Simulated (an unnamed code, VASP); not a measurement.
# Cross-check of HgSe (Tiemannite) between VASP and the unnamed code

Wanted: the spread between two codes on one cell, functional and k mesh.

Calculated with the unnamed code; plane waves, with VASP 6.6.1 beside it; relaxation of cell and atoms at PBEsol, spin-orbit coupling.

### Step 1. Set-up

Symmetry: F-43m, No. 216, cubic system. Conventional cell: a = 6.144 Å, b = 6.144 Å, c = 6.144 Å, α = 90.00°, β = 90.00°, γ = 90.00°. Hg has 4 Se at 2.66 Å nearest. Nearest to Se lie 4 Hg at 2.66 Å. Farther neighbours and most contacts between anions are not listed.

### Step 2. VASP: relaxation of cell and atoms, PBEsol, spin-orbit coupling

The relaxed volume is the usual yardstick between codes: its relative difference is about their pressure difference at one cell divided by the bulk modulus.

Lines of VASP's logs that name or quote its potential files are left out.

INCAR

```
SYSTEM = HgSe
PREC = Accurate
ENCUT = 450
EDIFF = 1E-06
NELM = 100
ISMEAR = 1
SIGMA = 0.15
LREAL = .FALSE.
ALGO = Normal
GGA = PS
LNONCOLLINEAR = .TRUE.
MAGMOM = 0 0 0 0 0 0
NBANDS = 30
GGA_COMPAT = .FALSE.
LASPH = .TRUE.
LSORBIT = .TRUE.
LORBIT = 11
LWAVE = .FALSE.
LCHARG = .FALSE.
KPAR = 4
IBRION = 2
NSW = 50
ISIF = 3
EDIFFG = -0.004
```

POSCAR

```
HgSe
1.0
    0.0000000000      3.0721207708      3.0721207708
    3.0721207708      0.0000000000      3.0721207708
    3.0721207708      3.0721207708      0.0000000000
Hg Se
1 1
Direct
    0.0000000000      0.0000000000      0.0000000000
    0.7500000000      0.7500000000      0.7500000000
```

KPOINTS

```
Automatic mesh
0
Gamma
10 10 10
0 0 0
```

Potentials, in the order of the species: Hg and Se (PBE family, release 64).

Launch:

```sh
$ mpirun -np 4 vasp_ncl
```

Numbers of over 12 decimals in the logs are rounded to 6 here.

Output:

```text
[banner, memory and clock lines left out]
running    4 mpi-ranks, on    1 nodes
 distrk:  each k-point on    1 cores,    4 groups
 distr:  one band on    1 cores,    1 groups

 POSCAR found type information on POSCAR HgSe
 POSCAR found :  2 types and       2 ions
|                                                                             |
|               ----> ADVICE to this user running VASP <----                  |
|                                                                             |
|     You enforced a specific xc type in the INCAR file but a different       |
|     [... a line on the potential file left out ...]
|     I HOPE YOU KNOW WHAT YOU ARE DOING!                                     |
|                                                                             |

 LDA part: xc-table for (Slater+PW92), standard interpolation
 POSCAR, INCAR and KPOINTS ok, starting setup
 FFT: planning ... GRIDC
 FFT: planning ... GRID_SOFT
 FFT: planning ... GRID
 WAVECAR not read
 entering main loop
       N       E                     dE             d eps       ncg     rms          rms(c)
DAV:   1     0.114523607610E+03    0.11452E+03   -0.75973E+03  4396   0.955E+02
DAV:   2     0.395234276290E+00   -0.11413E+03   -0.10828E+03  4868   0.255E+02
DAV:   3    -0.538365676797E+01   -0.57789E+01   -0.57320E+01  5128   0.573E+01
DAV:   5    -0.542321044124E+01   -0.21035E-03   -0.21035E-03  5120   0.325E-01    0.905E+00
DAV:   6    -0.512741156635E+01    0.29580E+00   -0.46349E-01  5588   0.110E+01    0.683E+00
DAV:   7    -0.511940256915E+01    0.80090E-02   -0.17231E-01  4878   0.302E+00    0.294E+00
DAV:   8    -0.511662076329E+01    0.27818E-02   -0.22316E-02  4890   0.198E+00    0.841E-01
DAV:   9    -0.511637409653E+01    0.24667E-03   -0.10520E-03  5100   0.375E-01    0.133E-01
DAV:  10    -0.511628616616E+01    0.87930E-04   -0.78671E-04  4788   0.404E-01    0.434E-02
DAV:  11    -0.511627772516E+01    0.84410E-05   -0.10993E-04  4914   0.151E-01    0.248E-02
DAV:  12    -0.511628262394E+01   -0.48988E-05   -0.26046E-05  4842   0.554E-02    0.231E-02
DAV:  13    -0.511628174613E+01    0.87781E-06   -0.31551E-06  4962   0.227E-02
   1 F= -.51162817E+01 E0= -.51163542E+01  d E =-.511628E+01  mag=    -0.0000     0.0000    -0.0000
 curvature:   0.00 expect dE= 0.000E+00 dE for cont linesearch  0.000E+00
 trial: gam= 0.00000 g(F)=  0.278E-47 g(S)=  0.111E-02 ort = 0.000E+00 (trialstep = 0.100E+01)
 search vector abs. value=  0.111E-02
 bond charge predicted
       N       E                     dE             d eps       ncg     rms          rms(c)
DAV:   1    -0.512960235646E+01   -0.13320E-01   -0.24289E-01  4776   0.583E+00    0.828E-01
DAV:   2    -0.511794848329E+01    0.11654E-01   -0.24912E-02  4734   0.241E+00    0.309E-01
DAV:   3    -0.511674442178E+01    0.12041E-02   -0.36324E-03  4890   0.593E-01    0.307E-01
DAV:   4    -0.511665313957E+01    0.91282E-04   -0.20785E-04  4818   0.154E-01    0.160E-01
DAV:   5    -0.511662419953E+01    0.28940E-04   -0.45422E-05  4782   0.522E-02    0.222E-02
DAV:   6    -0.511662214402E+01    0.20555E-05   -0.22567E-05  5280   0.705E-02    0.103E-02
DAV:   7    -0.511662238085E+01   -0.23682E-06   -0.70958E-06  4926   0.345E-02
   2 F= -.51166224E+01 E0= -.51166924E+01  d E =-.340635E-03  mag=    -0.0000    -0.0000     0.0000
 trial-energy change:   -0.000341  1 .order   -0.000356   -0.001110    0.000399
 step:   0.7237(harm=  0.7356)  dis= 0.00000  next Energy=    -5.116678 (dE=-0.396E-03)
 bond charge predicted
       N       E                     dE             d eps       ncg     rms          rms(c)
DAV:   1    -0.511767192140E+01   -0.10498E-02   -0.18621E-02  4764   0.162E+00    0.237E-01
DAV:   2    -0.511678774064E+01    0.88418E-03   -0.18934E-03  4734   0.658E-01    0.885E-02
DAV:   3    -0.511669263147E+01    0.95109E-04   -0.26895E-04  4890   0.164E-01    0.871E-02
DAV:   4    -0.511668327119E+01    0.93603E-05   -0.15798E-05  4854   0.410E-02    0.455E-02
DAV:   5    -0.511667967378E+01    0.35974E-05   -0.33121E-06  4806   0.151E-02    0.656E-03
DAV:   6    -0.511667912038E+01    0.55340E-06   -0.17222E-06  4232   0.194E-02
   3 F= -.51166791E+01 E0= -.51167498E+01  d E =-.397374E-03  mag=    -0.0000    -0.0000    -0.0000
 curvature:  -0.37 expect dE=-0.137E-05 dE for cont linesearch -0.137E-05
 trial: gam=-0.05463 g(F)=  0.659E-46 g(S)=  0.373E-05 ort = 0.644E-04 (trialstep = 0.945E+00)
 search vector abs. value=  0.127E-07
 reached required accuracy - stopping structural energy minimisation
```

Parts of OUTCAR (step 2):

```text
ion  position               nearest neighbor table
   1  0.000  0.000  0.000-   2 2.66   2 2.66   2 2.66   2 2.66
   2  0.750  0.750  0.750-   1 2.66   1 2.66   1 2.66   1 2.66

  LATTYP: Found a face centered cubic cell.
 ALAT       =     6.1442415416

 Subroutine GETGRP returns: Found 24 space group operations
 (whereof 24 operations were pure point group operations)

The static configuration has the point symmetry T_d .

 Found     73 irreducible k-points:

   k-points           NKPTS =     73   k-points in BZ     NKDIM =     73   number of bands    NBANDS=     30

   dimension x,y,z NGX =    30 NGY =   30 NGZ =   30
   dimension x,y,z NGXF=    60 NGYF=   60 NGZF=   60

   ENCUT  =  450.0 eV  33.07 Ry    5.75 a.u.   7.51  7.51  7.51*2*pi/ulx,y,z

   NELECT =      18.0000    total number of electrons

 k-points in reciprocal lattice and weights: Automatic mesh
   0.00000000  0.00000000  0.00000000       0.001
   0.10000000  0.00000000  0.00000000       0.004
  -0.10000000  0.00000000  0.00000000       0.004
   0.20000000  0.00000000  0.00000000       0.004
  -0.20000000  0.00000000  0.00000000       0.004
   0.30000000  0.00000000  0.00000000       0.004
  -0.30000000  0.00000000  0.00000000       0.004
   0.40000000  0.00000000  0.00000000       0.004
  -0.40000000  0.00000000  0.00000000       0.004
[...]
-0.30000000  0.40000000  0.20000000       0.024
  -0.30000000  0.50000000  0.20000000       0.012

 average (electrostatic) potential at core
       1 -41.3488       2 -56.6626

 E-fermi :   1.4668

 k-point     1 :       0.0000    0.0000    0.0000
  band No.  band energies     occupation
    ...
     16       1.2352      1.02566
     17       1.4603      0.53626
     18       1.4603      0.53626
     19       1.4603      0.53625
     20       1.4603      0.53625
     21       5.9253      0.00000
     22       5.9253      0.00000
     23       7.2167      0.00000
     24       7.2167      0.00000
     25       7.2167      0.00000
    ...

 k-point     2 :       0.1000    0.0000    0.0000
  band No.  band energies     occupation
    ...
     14      -0.2686      1.00000
     15       1.1876      1.01219
     16       1.1876      1.01219
     17       1.3222      1.02097
     18       1.3991      0.84211
     19       1.8109     -0.00276
     20       1.8109     -0.00276
     21       5.9907      0.00000
     22       5.9907      0.00000
     23       7.0091      0.00000
    ...

 k-point     3 :      -0.1000    0.0000    0.0000
  band No.  band energies     occupation
    ...
     14      -0.2686      1.00000
     15       1.1876      1.01219
     16       1.1876      1.01219
     17       1.3222      1.02097
     18       1.3991      0.84211
     19       1.8109     -0.00276
     20       1.8109     -0.00276
     21       5.9907      0.00000
     22       5.9907      0.00000
     23       7.0091      0.00000
    ...

  Total       -0.0071826     -0.0071826     -0.0071826      0.0000000      0.0000000      0.0000000
  in kB       -0.1997422     -0.1997422     -0.1997422      0.0000000      0.0000000      0.0000000
  external PRESSURE =      -0.1997422 kB  Pullay stress =       0.0000000 kB

  energy-cutoff  :      450.00
  volume of cell :       57.61
      direct lattice vectors                 reciprocal lattice vectors
    -0.000000000  3.065478071  3.065478071    -0.163106696  0.163106696  0.163106696
     3.065478071 -0.000000000  3.065478071     0.163106696 -0.163106696  0.163106696
     3.065478071  3.065478071 -0.000000000     0.163106696  0.163106696 -0.163106696

 POSITION                                       TOTAL-FORCE (eV/Angst)
 -----------------------------------------------------------------------------------
      0.00000      0.00000      0.00000         0.000000      0.000000      0.000000
      4.59822      4.59822      4.59822        -0.000000     -0.000000     -0.000000
 -----------------------------------------------------------------------------------
    total drift:                               -0.000000     -0.000000     -0.000000

  FREE ENERGIE OF THE ION-ELECTRON SYSTEM (eV)
  ---------------------------------------------------
  free  energy   TOTEN  =        -5.1166791204 eV

  energy  without entropy=       -5.1168911731  energy(sigma->0) =       -5.11674980

 reached required accuracy - stopping structural energy minimisation

 Spin-Orbit-Coupling matrix elements
 Ion:    1  E_soc:     -0.5746430
 Ion:    2  E_soc:     -0.0472727

 total charge
# of ion       s       p       d       tot
------------------------------------------
    1        0.711   0.409   9.380  10.500
    2        1.466   2.278   0.035   3.778
--------------------------------------------------
tot          2.176   2.687   9.415  14.278

 magnetization (x)
# of ion       s       p       d       tot
------------------------------------------
    1       -0.000   0.000   0.000   0.000
    2       -0.000   0.000  -0.000  -0.000
--------------------------------------------------
tot         -0.000   0.000   0.000   0.000

 magnetization (y)
# of ion       s       p       d       tot
------------------------------------------
    1        0.000  -0.000   0.000  -0.000
    2       -0.000   0.000   0.000  -0.000
--------------------------------------------------
tot          0.000  -0.000   0.000  -0.000

 magnetization (z)
# of ion       s       p       d       tot
------------------------------------------
    1       -0.000  -0.000   0.000  -0.000
    2       -0.000  -0.000  -0.000  -0.000
--------------------------------------------------
tot         -0.000  -0.000   0.000  -0.000

[... 3 further parts left out ...]
```

CONTCAR:

```
HgSe
   1.00000000000000
    -0.0000000000000000    3.0654780712902046    3.0654780712902046
     3.0654780712902046   -0.0000000000000000    3.0654780712902046
     3.0654780712902046    3.0654780712902046   -0.0000000000000000
  Hg              Se
     1     1
Direct
     0.0000000000000000    0.0000000000000000    0.0000000000000000
     0.7500000000000000    0.7500000000000000    0.7500000000000000
```

The run keeps the 24 symmetry operations of its start, so it cannot find a distortion of lower symmetry.

[end of part 1 of 2]

[Lines on the potential files, build, host, timing and source positions are cut from VASP's logs without a mark.]

[Logs are printed without paths, hosts, clocks, repeated set-up lines and the standing remarks that a program may print on its own settings, such as how far it seeks lower states.]

[Hosts, paths, dates, database ids (printed as entryN), source tags and the programs' standing remarks are cut or masked in the printed files.]
